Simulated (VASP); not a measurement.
# Shielding tensors and field gradients of ZnF2, part 3 of 5

What are the shielding tensors of ZnF2? The cell is of the rutile type, one of the forms listed for this formula, which need not be the common one. The start is a cell from a database of measured crystal structures.

VASP 6.6.1, plane waves and PAW; the level of theory is named at each step.

So far. Step 2 (Ground state): The cell has a gap of 3.47 eV on this mesh and a pressure of +6.6 GPa, which holds the misfit of the given cell and coordinates with this functional, and any error of cutoff, mesh and data sets.

**3. Shielding tensors (continued)**

Level of this step: chemical shifts by linear response (GIPAW), PBE; plane waves and PAW (Zn, F) (VASP).

Parts of OUTCAR (step 3):

```text
 Found     50 irreducible k-points:

   k-points           NKPTS =     50   k-points in BZ     NKDIM =     50   number of bands    NBANDS=     32

   ENCUT  =  560.0 eV  41.16 Ry    6.42 a.u.   9.08  9.08  6.05*2*pi/ulx,y,z

   NELECT =      52.0000    total number of electrons

  Total        2.7351359      2.7351359      3.0701668      0.0000000      0.0000000      0.0000000
  in kB       63.1736371     63.1736371     70.9118699      0.0000000      0.0000000      0.0000000
  external PRESSURE =      65.7530481 kB  Pullay stress =       0.0000000 kB

  energy-cutoff  :      560.00
  volume of cell :       69.37
      direct lattice vectors                 reciprocal lattice vectors
     4.704800000  0.000000000  0.000000000     0.212548886  0.000000000  0.000000000
     0.000000000  4.704800000  0.000000000     0.000000000  0.212548886  0.000000000
     0.000000000  0.000000000  3.133800000     0.000000000  0.000000000  0.319101410

 POSITION                                       TOTAL-FORCE (eV/Angst)
 -----------------------------------------------------------------------------------
      2.35240      2.35240      1.56690         0.000000      0.000000      0.000000
      0.00000      0.00000      0.00000         0.000000      0.000000      0.000000
      3.77513      0.92967      1.56690         0.010159     -0.010159     -0.000000
      3.28207      3.28207      0.00000        -0.010159     -0.010159     -0.000000
      0.92967      3.77513      1.56690        -0.010159      0.010159      0.000000
      1.42273      1.42273      0.00000         0.010159      0.010159      0.000000
 -----------------------------------------------------------------------------------
    total drift:                               -0.000000      0.000000      0.000000

 Electric field gradients after diagonalization (V/A^2)
 (convention: |V_zz| > |V_xx| > |V_yy|)
----------------------------------------------------------------------
 ion       V_xx      V_yy      V_zz     asymmetry (V_yy - V_xx)/ V_zz
----------------------------------------------------------------------
   1     -12.184   -11.030    23.214       0.050
   2     -12.184   -11.030    23.214       0.050
   3      64.481    25.402   -89.884       0.435
   4      64.481    25.402   -89.884       0.435
   5      64.481    25.402   -89.884       0.435
   6      64.481    25.402   -89.884       0.435
----------------------------------------------------------------------

  ORBITAL MAGNETIC SUSCEPTIBILITY, excluding core contribution
 -------------------------------------------------------------
  Approximate magnetic susceptibility, pGv (10^-6 cm^3/mole)
     1        -36.875322          0.000000          0.000000
     2          0.000000        -36.875322          0.000000
     3          0.000000          0.000000        -36.263796
 -------------------------------------------------------------
  Approximate magnetic susceptibility, vGv (10^-6 cm^3/mole)
     1        -38.008379         -0.000000          0.000000
     2         -0.000000        -38.008379          0.000000
     3          0.000000          0.000000        -37.366827

  CSA tensor (J. Mason, Solid State Nucl. Magn. Reson. 2, 285 (1993))
  for chemical shielding  (including the isotropic core contribution)

  BDIR labels direction of applied magnetic field (i.e. B0)
  For BDIR==1, B0 along x-axis, etc.
  Induced field listed along cartesian directions for each BDIR
 ------------------------------------------------------------------------------------------
                 EXCLUDING G=0 CONTRIBUTION              INCLUDING G=0 CONTRIBUTION
 ------------------------------------------------------------------------------------------
  ion  BDIR            X           Y           Z                X           Y           Z
          (   iso_shield        span        skew ) (   iso_shield        span        skew )
 ------------------------------------------------------------------------------------------
    1     1    1799.8414    -18.3119      0.0000        1808.9035    -18.3119      0.0000
          2     -18.3119   1799.8414      0.0000         -18.3119   1808.9035      0.0000
          3       0.0000      0.0000   1863.1609           0.0000      0.0000   1872.1003
          (    1820.9479     81.6314      0.1027 ) (    1829.9691     81.5088      0.1014 )

    2     1    1799.8414     18.3119      0.0000        1808.9035     18.3119      0.0000
          2      18.3119   1799.8414      0.0000          18.3119   1808.9035      0.0000
          3       0.0000      0.0000   1863.1609           0.0000      0.0000   1872.1003
          (    1820.9479     81.6314      0.1027 ) (    1829.9691     81.5088      0.1014 )

    3     1     342.9623    -26.6751      0.0000         352.0243    -26.6751      0.0000
          2     -26.6751    342.9623     -0.0000         -26.6751    352.0243     -0.0000
          3       0.0000      0.0000    347.5199           0.0000      0.0000    356.4593
          (     344.4815     53.3502     -0.1709 ) (     353.5027     53.3502     -0.1663 )

    4     1     342.9623     26.6751      0.0000         352.0243     26.6751      0.0000
          2      26.6751    342.9623     -0.0000          26.6751    352.0243     -0.0000
          3       0.0000      0.0000    347.5199           0.0000      0.0000    356.4593
          (     344.4815     53.3502     -0.1709 ) (     353.5027     53.3502     -0.1663 )

    5     1     342.9623    -26.6751      0.0000         352.0243    -26.6751      0.0000
          2     -26.6751    342.9623     -0.0000         -26.6751    352.0243     -0.0000
          3       0.0000     -0.0000    347.5199           0.0000     -0.0000    356.4593
          (     344.4815     53.3502     -0.1709 ) (     353.5027     53.3502     -0.1663 )

    6     1     342.9623     26.6751      0.0000         352.0243     26.6751      0.0000
          2      26.6751    342.9623      0.0000          26.6751    352.0243      0.0000
          3      -0.0000      0.0000    347.5199          -0.0000      0.0000    356.4593
          (     344.4815     53.3502     -0.1709 ) (     353.5027     53.3502     -0.1663 )
 ------------------------------------------------------------------------------------------

[... 5 parts as in an earlier step ...]

[... 2 further parts left out ...]
```

This step gave:

| Property | Result |
| --- | --- |
| free energy (TOTEN) | -23.16 eV |
| Fermi energy | -1.063 eV |
| pressure | 6.575 GPa |
| gap on the k-mesh | 3.475 eV |
| least direct gap on the k-mesh | 3.475 eV |

Valence and core; the G = 0 term is that of a spherical sample. NMR shielding, by row:

| atom | isotropic shielding (ppm) | span (ppm) | skew | isotropic shielding without the G = 0 term (ppm) |
| --- | --- | --- | --- | --- |
| Zn1 | 1830 | 81.51 | 0.1014 | 1821 |
| Zn2 | 1830 | 81.51 | 0.1014 | 1821 |
| F3 | 353.5 | 53.35 | -0.1663 | 344.5 |
| F4 | 353.5 | 53.35 | -0.1663 | 344.5 |
| F5 | 353.5 | 53.35 | -0.1663 | 344.5 |
| F6 | 353.5 | 53.35 | -0.1663 | 344.5 |

Ordered as |Vzz| ≥ |Vxx| ≥ |Vyy|, the program's way. Electric field gradients, by row:

| atom | Vxx (V/Å²) | Vyy (V/Å²) | Vzz (V/Å²) | asymmetry |
| --- | --- | --- | --- | --- |
| Zn1 | -12.18 | -11.03 | 23.21 | 0.05 |
| Zn2 | -12.18 | -11.03 | 23.21 | 0.05 |
| F3 | 64.48 | 25.4 | -89.88 | 0.435 |
| F4 | 64.48 | 25.4 | -89.88 | 0.435 |
| F5 | 64.48 | 25.4 | -89.88 | 0.435 |
| F6 | 64.48 | 25.4 | -89.88 | 0.435 |

Measured cost of this study's runs, whether or not they are used above (VASP, ZnF2, 6 atoms), all on 2 MPI ranks of Intel Xeon Platinum 8259CL at 2.50GHz (Skylake/Cascade Lake), shared host:

| run | level | k-mesh | cutoff | wall time |
| --- | --- | --- | --- | --- |
| SCF | PBE | 4×4×6 | 520 eV | 31 s |
| NMR shieldings and field gradients | PBE | 6×6×8 | 560 eV | 19 min |
| NMR shieldings and field gradients | LDA | 6×6×8 | 560 eV | 20 min |

(Continued in part 4 of 5.)

[Lines on the potential files, build, host, timing and source positions are cut from VASP's logs without a mark.]

[Logs are printed without paths, hosts, clocks, repeated set-up lines and the standing remarks that a program may print on its own settings, such as how far it seeks lower states.]

[Hosts, paths, dates, database ids (printed as entryN), source tags and the programs' standing remarks are cut or masked in the printed files.]
